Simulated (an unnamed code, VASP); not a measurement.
# Zn3P2O8 (C2/c): VASP beside the unnamed code

Aim: how closely do two programs agree when they are given the same cell, functional and k mesh? Of the first pair: The structure shown is the start of the unnamed-code relaxation below; VASP solves that cell, so the two are compared at the walk's first step.

Calculated with the unnamed code; plane waves, with VASP 6.6.1 beside it; r2SCAN.

## 1. The starting structure

It takes space group C2/c (No. 15, monoclinic). The conventional cell has a = 8.190 Å, b = 5.641 Å, c = 14.966 Å, α = 90.00°, β = 104.93°, γ = 90.00°. Nearest to Zn lie 4 O at 1.89 to 2.01 Å. Nearest to Zn lie 4 O at 1.90 to 1.99 Å. Nearest to P lie 4 O at 1.52 to 1.56 Å. Nearest to O lie 1 P at 1.56 Å and 2 Zn at 1.97 to 1.99 Å. Nearest to O lie 1 P at 1.52 Å and 1 Zn at 1.90 Å. Nearest to O lie 1 P at 1.52 Å and 1 Zn at 1.89 Å. Farther neighbours and most contacts between anions are not listed.

## 2. The unnamed code: relaxation, r2SCAN

The unnamed code runs on its PAW soft_1 files.

The two programs are compared at the cell with which this relaxation starts, whose forces are those of its first step.

Input file input.yaml:

```yaml
crystal:
  lattice:
    - [4.0950256, -2.8205223, 0.0]
    - [4.0950256, 2.8205223, 0.0]
    - [-3.8570174, 0.0, 14.4602642]
  atoms:
    - { symbol: Zn, position: [0.17631198, 0.28744558, 0.93168354] }
    - { symbol: Zn, position: [0.25351802, 0.74648198, 0.75] }
    - { symbol: Zn, position: [0.28744558, 0.17631198, 0.43168354] }
    - { symbol: Zn, position: [0.71255442, 0.82368802, 0.56831646] }
    - { symbol: Zn, position: [0.74648198, 0.25351802, 0.25] }
    - { symbol: Zn, position: [0.82368802, 0.71255442, 0.06831646] }
    - { symbol: P, position: [0.08889367, 0.22989293, 0.62870316] }
    - { symbol: P, position: [0.91110633, 0.77010707, 0.37129684] }
    - { symbol: P, position: [0.77010707, 0.91110633, 0.87129684] }
    - { symbol: P, position: [0.22989293, 0.08889367, 0.12870316] }
    - { symbol: O, position: [0.96326818, 0.02250248, 0.14611872] }
    - { symbol: O, position: [0.36985004, 0.21225102, 0.22072324] }
    - { symbol: O, position: [0.42595865, 0.81254262, 0.07903534] }
    - { symbol: O, position: [0.02250248, 0.96326818, 0.64611872] }
    - { symbol: O, position: [0.03673182, 0.97749752, 0.85388128] }
    - { symbol: O, position: [0.21225102, 0.36985004, 0.72072324] }
    - { symbol: O, position: [0.97749752, 0.03673182, 0.35388128] }
    - { symbol: O, position: [0.57404135, 0.18745738, 0.92096466] }
    - { symbol: O, position: [0.78774898, 0.63014996, 0.27927676] }
    - { symbol: O, position: [0.32161338, 0.11044395, 0.56241642] }
    - { symbol: O, position: [0.18745738, 0.57404135, 0.42096466] }
    - { symbol: O, position: [0.67838662, 0.88955605, 0.43758358] }
    - { symbol: O, position: [0.11044395, 0.32161338, 0.06241642] }
    - { symbol: O, position: [0.81254262, 0.42595865, 0.57903534] }
    - { symbol: O, position: [0.88955605, 0.67838662, 0.93758358] }
    - { symbol: O, position: [0.63014996, 0.78774898, 0.77927676] }
basis:
  ecutwfc: 500
  xc_grid: 2
hamiltonian:
  xc: r2scan
  pseudopotentials: { kind: paw, paw: { folder: soft_1 } }
kpoints:
  mp_grid: { grid: [6, 6, 2] }
scf:
  occupations: { method: fermi_dirac, width: 0.01 }
  max_iter: 150
output:
  forces: true
  stress: true
relax:
  f_tol: 0.01
  max_steps: 60
  cell: {}
checkpoint:
  write: "../r2scan.run"
  compress: false
  write_wavefunctions: false
  write_every: 100000
```

Run with:

```bash
$ dft run input.yaml --threads 4 --pin off --max-ram 6594MiB --backend cpu --events-out ev --progress --plain --runs-dir out
```

Numbers of over 12 decimals in the logs are rounded to 6 here.

What it wrote:

```text
Engine: dft, aarch64-unknown-linux-gnu
Pseudopotentials: kind: paw
Pseudopotential: Zn, paw, valence charge 12, recommended cutoff 500 eV (meta_gga), soft_1/Zn.paw
Pseudopotential: P, paw, valence charge 5, recommended cutoff 500 eV (meta_gga), soft_1/P.paw
Pseudopotential: O, paw, valence charge 6, recommended cutoff 500 eV (meta_gga), soft_1/O.paw
Functional definition: r2SCAN
  parameter k0 = 0.174
  parameter k1 = 0.065
  parameter a1 = 4.9479
  exchange = r2scan_x(k0 = k0, k1 = k1, a1 = a1)
  correlation = r2scan_c
Crystal: 26 atoms, lattice volume = 334.035 Å³
Basis set: ecut = 500 eV, 8447 PW (Γ), exchange–correlation on 80×80×240 points (8 copies of the dense FFT grid, shifted against one another)
Bands: 120, of which v1, the nominal top of the filled ones, is band 94 counted from 1 (93 counted from 0)
Symmetry: 4 space group operations
Space group: C2/c (ITA 15), of the structure as read, at distance tolerance 6.9e-5 Å
k-points: 26 of 72
Non-local potential: Zn, projectors of the file, l = 0: 2, l = 1: 2, l = 2: 3, l = 3: 1
Non-local potential: P, projectors of the file, l = 0: 2, l = 1: 2, l = 2: 1
Non-local potential: O, projectors of the file, l = 0: 2, l = 1: 2, l = 2: 1
PAW form: soft (Blöchl's): semilocal exchange-correlation on the pseudo side does not see the compensation charge
PAW frozen core: Zn, regenerated for the run's functional (the file was generated under x = pbe(κ = 0.804, μ = 0.219515), c = pbe(β = 0.066725))
PAW frozen core: P, regenerated for the run's functional (the file was generated under x = pbe(κ = 0.804, μ = 0.219515), c = pbe(β = 0.066725))
PAW frozen core: O, regenerated for the run's functional (the file was generated under x = pbe(κ = 0.804, μ = 0.219515), c = pbe(β = 0.066725))
PAW one-centre angular grid: Zn, 590 points (default); XC on 160 Gauss nodes
PAW one-centre angular grid: P, 302 points (default); XC on 160 Gauss nodes
PAW one-centre angular grid: O, 302 points (default); XC on 160 Gauss nodes
Initial density: superposition of atomic densities (chi_scale 0.1, normalization cell, long waves kept (reshape's long-wave potential 0.16 eV rms))
Initial wavefunctions: pseudopotential atomic-orbital guess
Functional: x = r2scan, c = r2scan; τ floored in thin density (d = 2e-4 eV/Å³)
SCF iter   1: F=—  HF=-32112.322253 eV  |F-HF|=—  |Δ(HF+E_count)|=         —  Δρ=1.32e-1  dr2=4.06e1  dr2_τ=3.02e0  ethr=3.10e-3  ⟨swp⟩=7.6  Hψ=14714  notcnv=0  defer=90
preconditioner: auto → Resta (q_TF=auto, 2.479 Å⁻¹)  ε∞=3.5  [insulator: Δε(μ)=4.556 eV  Ē_g=17.463 eV  σ=0.010 eV  W_gap=1.00  n_scr=78 (ndim 8)  ℏωp=27.9 eV  f_vac=0.080  D(μ)=0.00/eV (n_scr^D=0)  ε∞_Penn≈3.5]
SCF iter   2: F=—  HF=-32101.931258 eV  |F-HF|=—  |Δ(HF+E_count)|=    1.04e1  Δρ=3.87e-2  dr2=3.43e0  dr2_τ=4.42e-1  ethr=3.10e-3  ⟨swp⟩=3.6  Hψ=6341  notcnv=0  defer=536
SCF iter   3: F=—  HF=-32101.755328 eV  |F-HF|=—  |Δ(HF+E_count)|=   1.76e-1  Δρ=2.12e-2  dr2=9.99e-1  dr2_τ=4.94e-2  ethr=1.82e-3  ⟨swp⟩=3.0  Hψ=5437  notcnv=0  defer=250
automatic band count: iteration 3 solves 109 bands in place of 120: the levels show a gap, and the empty bands left out lie too high to hold charge; the band table lists the bands solved (type scf.n_extra_bands for more)
SCF iter   4: F=—  HF=-32101.854122 eV  |F-HF|=—  |Δ(HF+E_count)|=   9.88e-2  Δρ=9.38e-3  dr2=1.43e-1  dr2_τ=6.99e-3  ethr=5.31e-4  ⟨swp⟩=3.1  Hψ=5346  notcnv=0  defer=248
SCF iter   5: F=—  HF=-32101.921177 eV  |F-HF|=—  |Δ(HF+E_count)|=   6.71e-2  Δρ=3.64e-3  dr2=2.18e-2  dr2_τ=4.23e-3  ethr=7.60e-5  ⟨swp⟩=3.0  Hψ=4977  notcnv=0  defer=248
SCF iter   6: F=—  HF=-32101.924639 eV  |F-HF|=—  |Δ(HF+E_count)|=   3.46e-3  Δρ=6.78e-4  dr2=1.10e-3  dr2_τ=9.79e-5  ethr=1.16e-5  ⟨swp⟩=3.0  Hψ=5246  notcnv=0  defer=248
SCF iter   7: F=—  HF=-32101.925485 eV  |F-HF|=—  |Δ(HF+E_count)|=   8.45e-4  Δρ=3.86e-4  dr2=3.62e-4  dr2_τ=2.01e-5  ethr=5.86e-7  ⟨swp⟩=2.5  Hψ=4935  notcnv=0  defer=248
SCF iter   8: F=—  HF=-32101.925587 eV  |F-HF|=—  |Δ(HF+E_count)|=   1.02e-4  Δρ=2.19e-4  dr2=1.05e-4  dr2_τ=5.28e-6  ethr=1.92e-7  ⟨swp⟩=2.7  Hψ=4705  notcnv=0  defer=248
SCF iter   9: F=—  HF=-32101.925571 eV  |F-HF|=—  |Δ(HF+E_count)|=   1.53e-5  Δρ=6.81e-5  dr2=1.09e-5  dr2_τ=5.80e-7  ethr=5.59e-8  ⟨swp⟩=3.0  Hψ=4729  notcnv=0  defer=248
SCF iter  10: F=—  HF=-32101.925864 eV  |F-HF|=—  |Δ(HF+E_count)|=   2.93e-4  Δρ=3.43e-5  dr2=2.60e-6  dr2_τ=1.94e-7  ethr=5.82e-9  ⟨swp⟩=3.1  Hψ=5624  notcnv=0  defer=248
[...]
SCF iter   4: F=—  HF=-32101.931375 eV  |F-HF|=—  |Δ(HF+E_count)|=   2.94e-4  Δρ=1.28e-5  dr2=2.96e-7  dr2_τ=2.68e-8  ethr=8.94e-10  ⟨swp⟩=3.0  Hψ=5115  notcnv=0
SCF iter   5: F=—  HF=-32101.931375 eV  |F-HF|=—  |Δ(HF+E_count)|=   1.18e-7  Δρ=5.56e-6  dr2=6.75e-8  dr2_τ=4.53e-9  ethr=1.57e-10  ⟨swp⟩=2.1  Hψ=4759  notcnv=0
SCF iter   6: F=—  HF=-32101.931375 eV  |F-HF|=—  |Δ(HF+E_count)|=   6.47e-8  Δρ=2.91e-6  dr2=2.22e-8  dr2_τ=2.18e-9  ethr=3.59e-11  ⟨swp⟩=2.4  Hψ=5488  notcnv=0
SCF iter   7: F=—  HF=-32101.931375 eV  |F-HF|=—  |Δ(HF+E_count)|=   1.56e-9  Δρ=6.61e-7  dr2=1.28e-9  dr2_τ=4.99e-11  ethr=1.18e-11  ⟨swp⟩=3.0  Hψ=5421  notcnv=0
[...]
SCF iter   2: F=—  HF=-32101.931632 eV  |F-HF|=—  |Δ(HF+E_count)|=   2.93e-4  Δρ=8.53e-6  dr2=8.57e-9  dr2_τ=1.14e-7  ethr=1.97e-11  ⟨swp⟩=4.8  Hψ=8751  notcnv=0
SCF iter   3: F=—  HF=-32101.931631 eV  |F-HF|=—  |Δ(HF+E_count)|=   7.62e-7  Δρ=1.90e-6  dr2=3.70e-9  dr2_τ=2.88e-9  ethr=4.56e-12  ⟨swp⟩=2.8  Hψ=5667  notcnv=0
SCF iter   4: F=-32101.931631 eV  HF=-32101.931631 eV  |F-HF|=7.46e-10  |Δ(HF+E_count)|=   1.71e-8  Δρ=3.41e-7  dr2=1.05e-10  dr2_τ=1.56e-10  ethr=1.00e-12  ⟨swp⟩=4.7  Hψ=13477  notcnv=0
SCF 5 converged in 4 iterations: F = -32101.931631 eV  dr2 = 1.05e-10
relax step   5: F+E_penalty+E_count = -32101.93163129 eV  Δ(F+E_penalty+E_count) = -2.564e-4 eV  max|allowed force component| = 8.605e-3 eV/Å  Δτ_max = 0.0000 Å  P = -0.017 GPa  Ω = 334.400 Å³  stress off target by 2.29e-2 GPa  SCF on the basis re-selected at this cell (its energy is not comparable with the rows above)  (4 SCF iters)
basis re-selected at this cell: Δ(F+E_penalty+E_count) = -2.564e-4 eV, ΔP = -0.000 GPa vs the last step (what re-selecting the basis moved, of the pressure what is left beyond the Pulay correction that the steps carried, after the strain that the cell walked since its last selection, with what the two solves' SCF thresholds leave and, on support functions, any second-order correction that the steps lacked; it is no m [...]
SCF converged after 4 iterations
Free energy (F): -32101.931631 eV
Harris-Foulkes:  -32101.931631 eV  (|F-HF|=7.46e-10)
Internal energy: -32101.931631 eV  (E = F + TS)
E sigma→0 (E₀):  -32101.931631 eV
Fermi energy:    5.662601 eV
--- Per-component energies (eV) ---
  E_band       = -534.129345
  E_kinetic    = 3927.297014
  E_local      = -20726.255211  (includes V_loc(G=0)·N_el)
  E_nonlocal   = 5942.699820
  E_hartree    = 7906.588177
  E_xc         = -1833.910869
  E_vxc        = -2220.529947  (∫ρ·V_xc dr)
  E_paw        = -16424.393594  (= ΣΔE_a)
  E_vpaw       = -3408.011680  (= ΣTr[D̂ρ^β])
  E_aug_tail   = 0.004869  (compensation charges beyond the density's cutoff)
  E_vtau       = 137.489594  (kinetic-family band-sum trace: ∫τ·v_τ [+ j·A + Jᵃ·Aᵃ] dr)
  E_ewald      = -10891.991708
  E_core_change = -1.970128  (= ΣΔE_core)
  E_smearing   = -0.000000  (= −TS)
  E_closure    = -0.000000  (closes the sum)
  Σ components = -32101.931631   (vs F -32101.931631, Δ=0.00e0)
--- Forces (eV/Å), atoms counted from 1 ---
  atom   1  Zn     0.00149878    -0.00316102     0.00344468
  atom   2  Zn     0.00000000    -0.00162737    -0.00000000
  atom   3  Zn     0.00149878     0.00316102     0.00344468
  atom   4  Zn    -0.00149878    -0.00316102    -0.00344468
  atom   5  Zn     0.00000000     0.00162737     0.00000000
  atom   6  Zn    -0.00149878     0.00316102    -0.00344468
  atom   7  P      0.00221695    -0.00523757     0.00217978
  atom   8  P     -0.00221695     0.00523757    -0.00217978
  atom   9  P     -0.00221695    -0.00523757    -0.00217978
  atom  10  P      0.00221695     0.00523757     0.00217978
  atom  11  O      0.00714830    -0.00309969    -0.00072734
  atom  12  O     -0.00790978    -0.00416614    -0.00449761
  atom  13  O     -0.00021750     0.00601603    -0.00101885
  atom  14  O      0.00714830     0.00309969    -0.00072734
  atom  15  O     -0.00714830     0.00309969     0.00072734
  atom  16  O     -0.00790978     0.00416614    -0.00449761
  atom  17  O     -0.00714830    -0.00309969     0.00072734
  atom  18  O      0.00021750    -0.00601603     0.00101885
  atom  19  O      0.00790978    -0.00416614     0.00449761
  atom  20  O     -0.00115234     0.00399378     0.00860519
  atom  21  O      0.00021750     0.00601603     0.00101885
  atom  22  O      0.00115234    -0.00399378    -0.00860519
  atom  23  O     -0.00115234    -0.00399378     0.00860519
  atom  24  O     -0.00021750    -0.00601603    -0.00101885
  atom  25  O      0.00115234     0.00399378    -0.00860519
  atom  26  O      0.00790978     0.00416614     0.00449761
  max |Σ_I F_I| component: 1.21e-17 eV/Å
--- Stress (GPa, compression-positive) ---
       -0.015864      -0.000000      -0.000318
       -0.000000      -0.012285      -0.000000
       -0.000324      -0.000000      -0.022907
  P = ⅓ Tr σ = -0.0170 GPa (-0.170 kbar)
--- Relaxed structure (4 steps of the walk, 4 accepted, 1 SCFs on fresh bases) ---
  F+E_penalty+E_count = -32101.93163129 eV   max|allowed force component| = 8.605e-3 eV/Å   (the final SCF, on the basis selected at the relaxed cell)
  cell:  # Å, volume = 334.4005 Å³
    - [4.096569, -2.820902, -0.0033238]
    - [4.096569, 2.820902, -0.0033238]
    - [-3.870208, 2.697352033488253e-18, 14.471812]
  atoms:
    - { symbol: Zn, position: [0.177060, 0.287055, 0.931958] }
    - { symbol: Zn, position: [0.253012, 0.746988, 0.75] }
    - { symbol: Zn, position: [0.287055, 0.177060, 0.431958] }
    - { symbol: Zn, position: [0.712945, 0.822940, 0.568042] }
    - { symbol: Zn, position: [0.746988, 0.253012, 0.25] }
    - { symbol: Zn, position: [0.822940, 0.712945, 0.068042] }
    - { symbol: P, position: [0.089115, 0.230013, 0.628596] }
    - { symbol: P, position: [0.910885, 0.769987, 0.371404] }
    - { symbol: P, position: [0.769987, 0.910885, 0.871404] }
    - { symbol: P, position: [0.230013, 0.089115, 0.128596] }
    - { symbol: O, position: [0.962813, 0.022531, 0.145956] }
    - { symbol: O, position: [0.371123, 0.211414, 0.220880] }
    - { symbol: O, position: [0.425877, 0.812479, 0.078471] }
    - { symbol: O, position: [0.022531, 0.962813, 0.645956] }
    - { symbol: O, position: [0.037187, 0.977469, 0.854044] }
    - { symbol: O, position: [0.211414, 0.371123, 0.720880] }
    - { symbol: O, position: [0.977469, 0.037187, 0.354044] }
    - { symbol: O, position: [0.574123, 0.187521, 0.921529] }
    - { symbol: O, position: [0.788586, 0.628877, 0.279120] }
    - { symbol: O, position: [0.322926, 0.110213, 0.562476] }
    - { symbol: O, position: [0.187521, 0.574123, 0.421529] }
    - { symbol: O, position: [0.677074, 0.889787, 0.437524] }
    - { symbol: O, position: [0.110213, 0.322926, 0.062476] }
    - { symbol: O, position: [0.812479, 0.425877, 0.578471] }
    - { symbol: O, position: [0.889787, 0.677074, 0.937524] }
    - { symbol: O, position: [0.628877, 0.788586, 0.779120] }
```

Elapsed: 2 min, on 4 threads of Arm Neoverse V2, shared host; peak memory 2.1 GiB.

(Part 1 of 3 ends here.)

[Lines on the potential files, build, host, timing and source positions are cut from VASP's logs without a mark.]

[Logs are printed without paths, hosts, clocks, repeated set-up lines and the standing remarks that a program may print on its own settings, such as how far it seeks lower states.]

[Hosts, paths, dates, database ids (printed as entryN), source tags and the programs' standing remarks are cut or masked in the printed files.]

[VASP runs that did not converge can be left out without a line of their own.]
